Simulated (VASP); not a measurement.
# Lattice of ScAgTe4Pb2 across functionals, part 3 of 4

How much does the cell of ScAgTe4Pb2 depend on the functional? The cell is invented: it takes the structure of a Materials Project entry for AgSbPb2S4 (space group 139 there), with some of its atoms replaced by other elements, volume scaled by an estimate. It may not be a known or stable phase.

VASP 6.6.1, plane waves and PAW; the level of theory is named at each step.

So far. Step 3 (Second relaxation): It ends with a largest force of 0.018 eV/Å and a pressure of -0.04 GPa. Step 4 (Relaxation with PBE): It ends with a largest force of 0.004 eV/Å and a pressure of 0.00 GPa. The conventional cell has a = 6.272 and c = 12.886 Å.

### 5. Relaxation with LDA

This step: LDA; plane waves and PAW (Pb_d, Te, Ag, Sc_sv); invented cell (VASP 6.6.1).

LDA, the lowest rung, knows the local density alone.

Input file INCAR:

```
SYSTEM = ScAgTe4Pb2
PREC = Accurate
ENCUT = 520
EDIFF = 1E-06
NELM = 100
ISMEAR = -1
SIGMA = 0.05
LREAL = .FALSE.
ALGO = Normal
GGA = CA
NBANDS = 45
LORBIT = 11
LWAVE = .FALSE.
LCHARG = .FALSE.
KPAR = 4
IBRION = 2
NSW = 60
ISIF = 3
EDIFFG = -0.01
```

Input file POSCAR:

```
ScAgTe4Pb2
1.0
   -3.1359448025      3.1359448025      6.4460140662
    3.1359448025     -3.1359448025      6.4460140662
    3.1359448025      3.1359448025     -6.4460140662
Pb Te Ag Sc
2 4 1 1
Direct
    0.2500000000      0.7500000000      0.5000000000
    0.7500000000      0.2500000000      0.5000000000
    0.0000000000      0.5000000000      0.5000000000
    0.2748415083      0.2748415083      0.0000000000
    0.5000000000      0.0000000000      0.5000000000
    0.7251584917      0.7251584917      0.0000000000
    0.0000000000      0.0000000000      0.0000000000
    0.5000000000      0.5000000000      0.0000000000
```

Input file KPOINTS:

```
Automatic mesh
0
Gamma
5 5 5
0 0 0
```

PAW data sets: Pb_d, Te, Ag and Sc_sv (PBE family, release 64).

The run is started by

```console
$ mpirun -np 4 vasp_std
```

The log of the run:

```text
[banner, memory and clock lines left out]
running    4 mpi-ranks, on    1 nodes
 distrk:  each k-point on    1 cores,    4 groups
 distr:  one band on    1 cores,    1 groups

 POSCAR found type information on POSCAR PbTeAgSc
 POSCAR found :  4 types and       8 ions
|                                                                             |
|               ----> ADVICE to this user running VASP <----                  |
|                                                                             |
|     You enforced a specific xc type in the INCAR file but a different       |
|     [... a line on the potential file left out ...]
|     I HOPE YOU KNOW WHAT YOU ARE DOING!                                     |
|                                                                             |

 LDA part: xc-table for (Slater(with rela. corr.)+CA(PZ))
 , standard interpolation
 POSCAR, INCAR and KPOINTS ok, starting setup
 FFT: planning ... GRIDC
 FFT: planning ... GRID_SOFT
 FFT: planning ... GRID
 WAVECAR not read
 entering main loop
       N       E                     dE             d eps       ncg     rms          rms(c)
DAV:   1     0.814049851904E+03    0.81405E+03   -0.31414E+04  1628   0.155E+03
DAV:   2     0.673925339943E+02   -0.74666E+03   -0.73491E+03  1620   0.448E+02
DAV:   3    -0.337626646011E+02   -0.10116E+03   -0.98291E+02  2248   0.181E+02
DAV:   4    -0.400389170667E+02   -0.62763E+01   -0.62226E+01  2320   0.466E+01
DAV:   5    -0.403507579298E+02   -0.31184E+00   -0.31096E+00  2688   0.108E+01    0.932E+00
DAV:   6    -0.377397077816E+02    0.26111E+01   -0.87883E+00  2480   0.192E+01    0.512E+00
DAV:   7    -0.377200333855E+02    0.19674E-01   -0.10088E+00  2294   0.472E+00    0.274E+00
DAV:   8    -0.376945058866E+02    0.25527E-01   -0.10745E-01  2408   0.206E+00    0.114E+00
DAV:   9    -0.376909497491E+02    0.35561E-02   -0.41218E-02  2432   0.134E+00    0.335E-01
DAV:  10    -0.376889937039E+02    0.19560E-02   -0.12366E-02  2264   0.723E-01    0.159E-01
DAV:  11    -0.376889381230E+02    0.55581E-04   -0.11176E-03  2350   0.240E-01    0.731E-02
DAV:  12    -0.376889377396E+02    0.38332E-06   -0.18354E-04  2432   0.767E-02    0.141E-02
DAV:  13    -0.376889333259E+02    0.44137E-05   -0.29675E-05  2143   0.281E-02    0.807E-03
DAV:  14    -0.376889333912E+02   -0.65294E-07   -0.18178E-06  1654   0.639E-03
   1 F= -.37688933E+02 E0= -.37687872E+02  d E =-.376889E+02
 curvature:   0.00 expect dE= 0.000E+00 dE for cont linesearch  0.000E+00
 trial: gam= 0.00000 g(F)=  0.171E-04 g(S)=  0.665E+00 ort = 0.000E+00 (trialstep = 0.100E+01)
 search vector abs. value=  0.665E+00
 bond charge predicted
       N       E                     dE             d eps       ncg     rms          rms(c)
DAV:   1    -0.463653978142E+02   -0.86765E+01   -0.22123E+02  1889   0.136E+02    0.181E+01
DAV:   2    -0.388107928701E+02    0.75546E+01   -0.27383E+01  1888   0.570E+01    0.551E+00
DAV:   3    -0.380144365931E+02    0.79636E+00   -0.30439E+00  2065   0.160E+01    0.217E+00
DAV:   4    -0.379231252458E+02    0.91311E-01   -0.57131E-01  2141   0.499E+00    0.969E-01
DAV:   5    -0.379193218452E+02    0.38034E-02   -0.67157E-02  2342   0.203E+00    0.893E-01
DAV:   6    -0.379189324873E+02    0.38936E-03   -0.56205E-03  2436   0.524E-01    0.695E-01
DAV:   7    -0.379189097512E+02    0.22736E-04   -0.38885E-03  2362   0.382E-01    0.134E-01
DAV:   8    -0.379188048464E+02    0.10490E-03   -0.92654E-04  2211   0.259E-01    0.398E-02
DAV:   9    -0.379188116460E+02   -0.67996E-05   -0.19183E-04  2059   0.766E-02    0.238E-02
DAV:  10    -0.379188081538E+02    0.34921E-05   -0.34613E-05  1782   0.392E-02    0.118E-02
DAV:  11    -0.379188090248E+02   -0.87091E-06   -0.49548E-06  1580   0.186E-02
   2 F= -.37918809E+02 E0= -.37917083E+02  d E =-.229876E+00
[... from here on, the cycles between the ionic steps are left out ...]
   3 F= -.37951752E+02 E0= -.37950264E+02  d E =-.262819E+00
   4 F= -.37957510E+02 E0= -.37956056E+02  d E =-.575852E-02
   5 F= -.37970101E+02 E0= -.37968708E+02  d E =-.183495E-01
   6 F= -.37975996E+02 E0= -.37974566E+02  d E =-.242436E-01
   7 F= -.37978847E+02 E0= -.37977698E+02  d E =-.285153E-02
   8 F= -.37978852E+02 E0= -.37977691E+02  d E =-.285633E-02
   9 F= -.37979337E+02 E0= -.37978200E+02  d E =-.484761E-03
  10 F= -.37980054E+02 E0= -.37978979E+02  d E =-.120262E-02
  11 F= -.37980065E+02 E0= -.37978999E+02  d E =-.121286E-02
 curvature:  -2.93 expect dE=-0.498E-03 dE for cont linesearch -0.518E-08
 trial: gam= 0.47537 g(F)=  0.394E-07 g(S)=  0.170E-03 ort = 0.152E-05 (trialstep = 0.125E+01)
 search vector abs. value=  0.468E-03
 bond charge predicted
       N       E                     dE             d eps       ncg     rms          rms(c)
DAV:   1    -0.379819359153E+02   -0.18706E-02   -0.71754E-02  1843   0.230E+00    0.242E-01
DAV:   2    -0.379805301538E+02    0.14058E-02   -0.51697E-03  2073   0.721E-01    0.968E-02
DAV:   3    -0.379802231475E+02    0.30701E-03   -0.89514E-04  2174   0.233E-01    0.570E-02
DAV:   4    -0.379801642034E+02    0.58944E-04   -0.20908E-04  2276   0.124E-01    0.239E-02
DAV:   5    -0.379801516397E+02    0.12564E-04   -0.54095E-05  2194   0.431E-02    0.969E-03
DAV:   6    -0.379801511084E+02    0.53129E-06   -0.95244E-06  1914   0.248E-02
  12 F= -.37980151E+02 E0= -.37979060E+02  d E =-.863912E-04
 trial-energy change:   -0.000086  1 .order   -0.000092   -0.000213    0.000028
 step:   1.0813(harm=  1.1034)  dis= 0.00285  next Energy=   -37.980153 (dE=-0.883E-04)
 reached required accuracy - stopping structural energy minimisation
```

Run time: 15 min. Hardware: 4 MPI ranks of AMD EPYC 7R43, shared host; peak memory 2.2 GiB.

Parts of OUTCAR (step 5):

```text
   NELECT =      74.0000    total number of electrons

 E-fermi :   6.5120

 k-point     1 :       0.0000    0.0000    0.0000
  band No.  band energies     occupation
    ...
     33       3.5031      2.00000
     34       5.1202      2.00000
     35       5.1480      2.00000
     36       5.1480      2.00000
     37       5.8517      2.00000
     38       6.6382      0.14822
     39       6.6751      0.07371
     40       6.9676      0.00022
     41       6.9676      0.00022
     42       7.1254      0.00001
    ...

  Total       -0.0633809     -0.0633809     -0.0182730      0.0000000     -0.0000000      0.0000000
  in kB       -0.4391231     -0.4391231     -0.1266012      0.0000000     -0.0000000      0.0000000
  external PRESSURE =      -0.3349492 kB  Pullay stress =       0.0000000 kB

 POSITION                                       TOTAL-FORCE (eV/Angst)
 -----------------------------------------------------------------------------------
      3.05679     -0.00000      3.09359         0.000000     -0.000000      0.000000
     -0.00000      3.05679      3.09359         0.000000     -0.000000      0.000000
      3.05679      0.00000      0.00000         0.000000     -0.000000     -0.000000
      0.00000      0.00000      3.29555        -0.000000      0.000000      0.000113
      0.00000      3.05679      0.00000         0.000000     -0.000000     -0.000000
      0.00000      0.00000      9.07880         0.000000      0.000000     -0.000113
     -0.00000      0.00000      0.00000         0.000000     -0.000000     -0.000000
      0.00000      0.00000      6.18717         0.000000     -0.000000     -0.000000
 -----------------------------------------------------------------------------------
    total drift:                               -0.000000     -0.000000      0.000000

  FREE ENERGIE OF THE ION-ELECTRON SYSTEM (eV)
  ---------------------------------------------------
  free  energy   TOTEN  =       -37.9801511084 eV

  energy  without entropy=      -37.9779695559  energy(sigma->0) =      -37.97906033

[... 8 parts as in an earlier step ...]

[... 10 further parts left out ...]
```

The PAW data sets were made with PBE, though LDA sets exist; this is a small mismatch.

Step by step:

```
step  energy less that of the first step (eV)  largest force (eV/Å)  pressure (GPa)  volume (Å³)
   1                                   0.0000                0.0133           -3.83       253.56
   2                                  -0.2299                0.3563            1.67       226.77
   3                                  -0.2628                0.2564            0.00       233.23
   4                                  -0.2686                0.2168            0.00       232.97
   5                                  -0.2812                0.1069            0.01       232.19
   6                                  -0.2871                0.0805            0.10       230.62
   7                                  -0.2899                0.0636            0.01       230.72
   8                                  -0.2899                0.0646            0.01       230.72
   9                                  -0.2904                0.0496            0.02       230.77
  10                                  -0.2911                0.0059            0.03       230.91
  11                                  -0.2911                0.0006            0.04       230.93
  12                                  -0.2912                0.0001           -0.03       231.25
```

```
conventional cell, symmetrised  before   after  change
                         a (Å)   6.272   6.114  -2.5 %
                         b (Å)   6.272   6.114  -2.5 %
                         c (Å)  12.892  12.374  -4.0 %
              volume (Å³/atom)   31.70   28.91  -8.8 %
```

The atoms that moved most (Å, as changes of fractional coordinates times the final cell):

```
atom     dx     dy      dz  length
 Te4  0.000  0.000  -0.105   0.105
 Te6  0.000  0.000   0.105   0.105
```

Final coordinates:

```
Pb Te Ag Sc
1.0
    -3.05679    3.05679    6.18717
     3.05679   -3.05679    6.18717
     3.05679    3.05679   -6.18717
Pb Te Ag Sc
2 4 1 1
Direct
  0.25000 0.75000 0.50000
  0.75000 0.25000 0.50000
  0.00000 0.50000 0.50000
  0.26632 0.26632 0.00000
  0.50000 0.00000 0.50000
  0.73368 0.73368 0.00000
  0.00000 0.00000 0.00000
  0.50000 0.50000 0.00000
```

This step gave:

```yaml
free_energy_toten: -37.98 eV
energy_at_zero_smearing: -37.98 eV
fermi_energy: 6.512 eV
pressure: -0.03349 GPa
least_direct_gap_at_k: 0, 0, 0
scf_cycles_over_all_ionic_steps: 88
gap_on_the_k_mesh: 0.2929 eV
least_direct_gap_on_the_k_mesh: 0.7865 eV
```

It ends at 28.91 Å³/atom, -8.8 % from the start, with -0.03 GPa left. The conventional cell has a = 6.114 and c = 12.374 Å.

### 6. Relaxation with PBEsol

This step: PBEsol; plane waves and PAW (Pb_d, Te, Ag, Sc_sv); invented cell (VASP 6.6.1).

PBEsol restores the gradient expansion of exchange and is tuned for the cells of solids.

Changes to INCAR since step 5:

```diff
@@ -9,3 +9,3 @@
 ALGO = Normal
-GGA = CA
+GGA = PS
 NBANDS = 45
```

POSCAR is that of step 5.

KPOINTS is that of step 5.

The run is started by

```console
$ mpirun -np 4 vasp_std
```

The log of the run:

```text
[banner, memory and clock lines left out]
running    4 mpi-ranks, on    1 nodes
[...]
[... a notice as in an earlier step ...]

 LDA part: xc-table for (Slater+PW92), standard interpolation
 POSCAR, INCAR and KPOINTS ok, starting setup
[...]
entering main loop
       N       E                     dE             d eps       ncg     rms          rms(c)
DAV:   1     0.814516711985E+03    0.81452E+03   -0.31477E+04  1628   0.155E+03
DAV:   2     0.698234989139E+02   -0.74469E+03   -0.73308E+03  1620   0.449E+02
DAV:   3    -0.315164276723E+02   -0.10134E+03   -0.98422E+02  2240   0.180E+02
DAV:   4    -0.377974073732E+02   -0.62810E+01   -0.62329E+01  2336   0.469E+01
[...]
DAV:  12    -0.355698827999E+02    0.95271E-06   -0.34119E-04  2318   0.122E-01    0.211E-02
DAV:  13    -0.355698702753E+02    0.12525E-04   -0.65961E-05  2224   0.559E-02    0.885E-03
DAV:  14    -0.355698705281E+02   -0.25280E-06   -0.38993E-06  1868   0.944E-03
   1 F= -.35569871E+02 E0= -.35569226E+02  d E =-.355699E+02
[... from here on, the cycles between the ionic steps are left out ...]
   2 F= -.35673471E+02 E0= -.35672542E+02  d E =-.103600E+00
   3 F= -.35683910E+02 E0= -.35683065E+02  d E =-.114039E+00
   4 F= -.35687344E+02 E0= -.35686518E+02  d E =-.343407E-02
   5 F= -.35694918E+02 E0= -.35694133E+02  d E =-.110081E-01
   6 F= -.35698642E+02 E0= -.35697863E+02  d E =-.147327E-01
   7 F= -.35700404E+02 E0= -.35699756E+02  d E =-.176168E-02
   8 F= -.35700404E+02 E0= -.35699758E+02  d E =-.176185E-02
   9 F= -.35700668E+02 E0= -.35700030E+02  d E =-.263931E-03
  10 F= -.35701047E+02 E0= -.35700432E+02  d E =-.642722E-03
  11 F= -.35701050E+02 E0= -.35700437E+02  d E =-.646148E-03
  12 F= -.35701088E+02 E0= -.35700465E+02  d E =-.374207E-04
 trial-energy change:   -0.000037  1 .order   -0.000046   -0.000111    0.000019
 step:   1.0115(harm=  1.0937)  dis= 0.00181  next Energy=   -35.701090 (dE=-0.396E-04)
 reached required accuracy - stopping structural energy minimisation
```

Wall time 15 min (4 MPI ranks); peak memory 2.6 GiB.

Parts of OUTCAR (step 6):

```text
  Total       -0.0502793     -0.0502793     -0.0129957      0.0000000      0.0000000      0.0000000
  in kB       -0.3384019     -0.3384019     -0.0874670      0.0000000      0.0000000      0.0000000
  external PRESSURE =      -0.2547569 kB  Pullay stress =       0.0000000 kB

 POSITION                                       TOTAL-FORCE (eV/Angst)
 -----------------------------------------------------------------------------------
      3.08357      0.00000      3.12946        -0.000000     -0.000000     -0.000000
      0.00000      3.08357      3.12946        -0.000000     -0.000000     -0.000000
      3.08357      0.00000      0.00000        -0.000000     -0.000000      0.000000
      0.00000      0.00000      3.35590        -0.000000     -0.000000      0.000819
      0.00000      3.08357      0.00000        -0.000000     -0.000000      0.000000
      0.00000      0.00000      9.16193         0.000000      0.000000     -0.000819
      0.00000      0.00000     -0.00000        -0.000000     -0.000000      0.000000
      0.00000      0.00000      6.25892        -0.000000     -0.000000      0.000000
 -----------------------------------------------------------------------------------
    total drift:                               -0.000000     -0.000000      0.000000

  FREE ENERGIE OF THE ION-ELECTRON SYSTEM (eV)
  ---------------------------------------------------
  free  energy   TOTEN  =       -35.7010876511 eV

  energy  without entropy=      -35.6998424915  energy(sigma->0) =      -35.70046507

[... 2 parts as in an earlier step ...]

[... 2 further parts left out ...]
[key lines of the parts left out:]
E-fermi :   6.3372
```

The PAW data sets were made with PBE, which is usual practice but a small mismatch for other functionals.

Relaxation path:

```
step  energy less that of the first step (eV)  largest force (eV/Å)  pressure (GPa)  volume (Å³)
   1                                   0.0000                0.0214           -2.50       253.56
   2                                  -0.1036                0.2519            0.90       235.82
   3                                  -0.1140                0.1971            0.00       239.75
   4                                  -0.1175                0.1675           -0.01       239.54
   5                                  -0.1250                0.0842            0.00       238.92
   6                                  -0.1288                0.0635            0.04       237.68
   7                                  -0.1305                0.0471            0.01       237.61
   8                                  -0.1305                0.0467            0.01       237.61
   9                                  -0.1308                0.0357            0.01       237.65
  10                                  -0.1312                0.0020            0.02       237.76
  11                                  -0.1312                0.0006            0.03       237.77
  12                                  -0.1312                0.0008           -0.03       238.05
```

```
conventional cell, symmetrised  before   after  change
                         a (Å)   6.272   6.167  -1.7 %
                         b (Å)   6.272   6.167  -1.7 %
                         c (Å)  12.892  12.518  -2.9 %
              volume (Å³/atom)   31.70   29.76  -6.1 %
```

The atoms that moved most (Å, as changes of fractional coordinates times the final cell):

```
atom     dx     dy      dz  length
 Te4  0.000  0.000  -0.085   0.085
 Te6  0.000  0.000   0.085   0.085
```

Final coordinates:

```xyz
8
Lattice="-3.0836 3.0836 6.2589 3.0836 -3.0836 6.2589 3.0836 3.0836 -6.2589" Properties=species:S:1:pos:R:3 pbc="T T T"
Pb    3.0836    0.0000    3.1295
Pb    0.0000    3.0836    3.1295
Te    3.0836    0.0000    0.0000
Te    0.0000    0.0000    3.3559
Te    0.0000    3.0836    0.0000
Te    0.0000    0.0000    9.1619
Ag    0.0000    0.0000    0.0000
Sc    0.0000    0.0000    6.2589
```

It ends at 29.76 Å³/atom, -6.1 % from the start, with -0.03 GPa left. The conventional cell has a = 6.167 and c = 12.518 Å.

(Part 3 of 4 ends here.)

[Lines on the potential files, build, host, timing and source positions are cut from VASP's logs without a mark.]

[Logs are printed without paths, hosts, clocks, repeated set-up lines and the standing remarks that a program may print on its own settings, such as how far it seeks lower states.]

[Hosts, paths, dates, database ids (printed as entryN), source tags and the programs' standing remarks are cut or masked in the printed files.]

[A measured line is paired with the nearest computed mode of its activity, which favours agreement.]

[In band tables of VASP the shares of atoms and orbitals are scaled to a sum of 1 inside the atoms' spheres.]
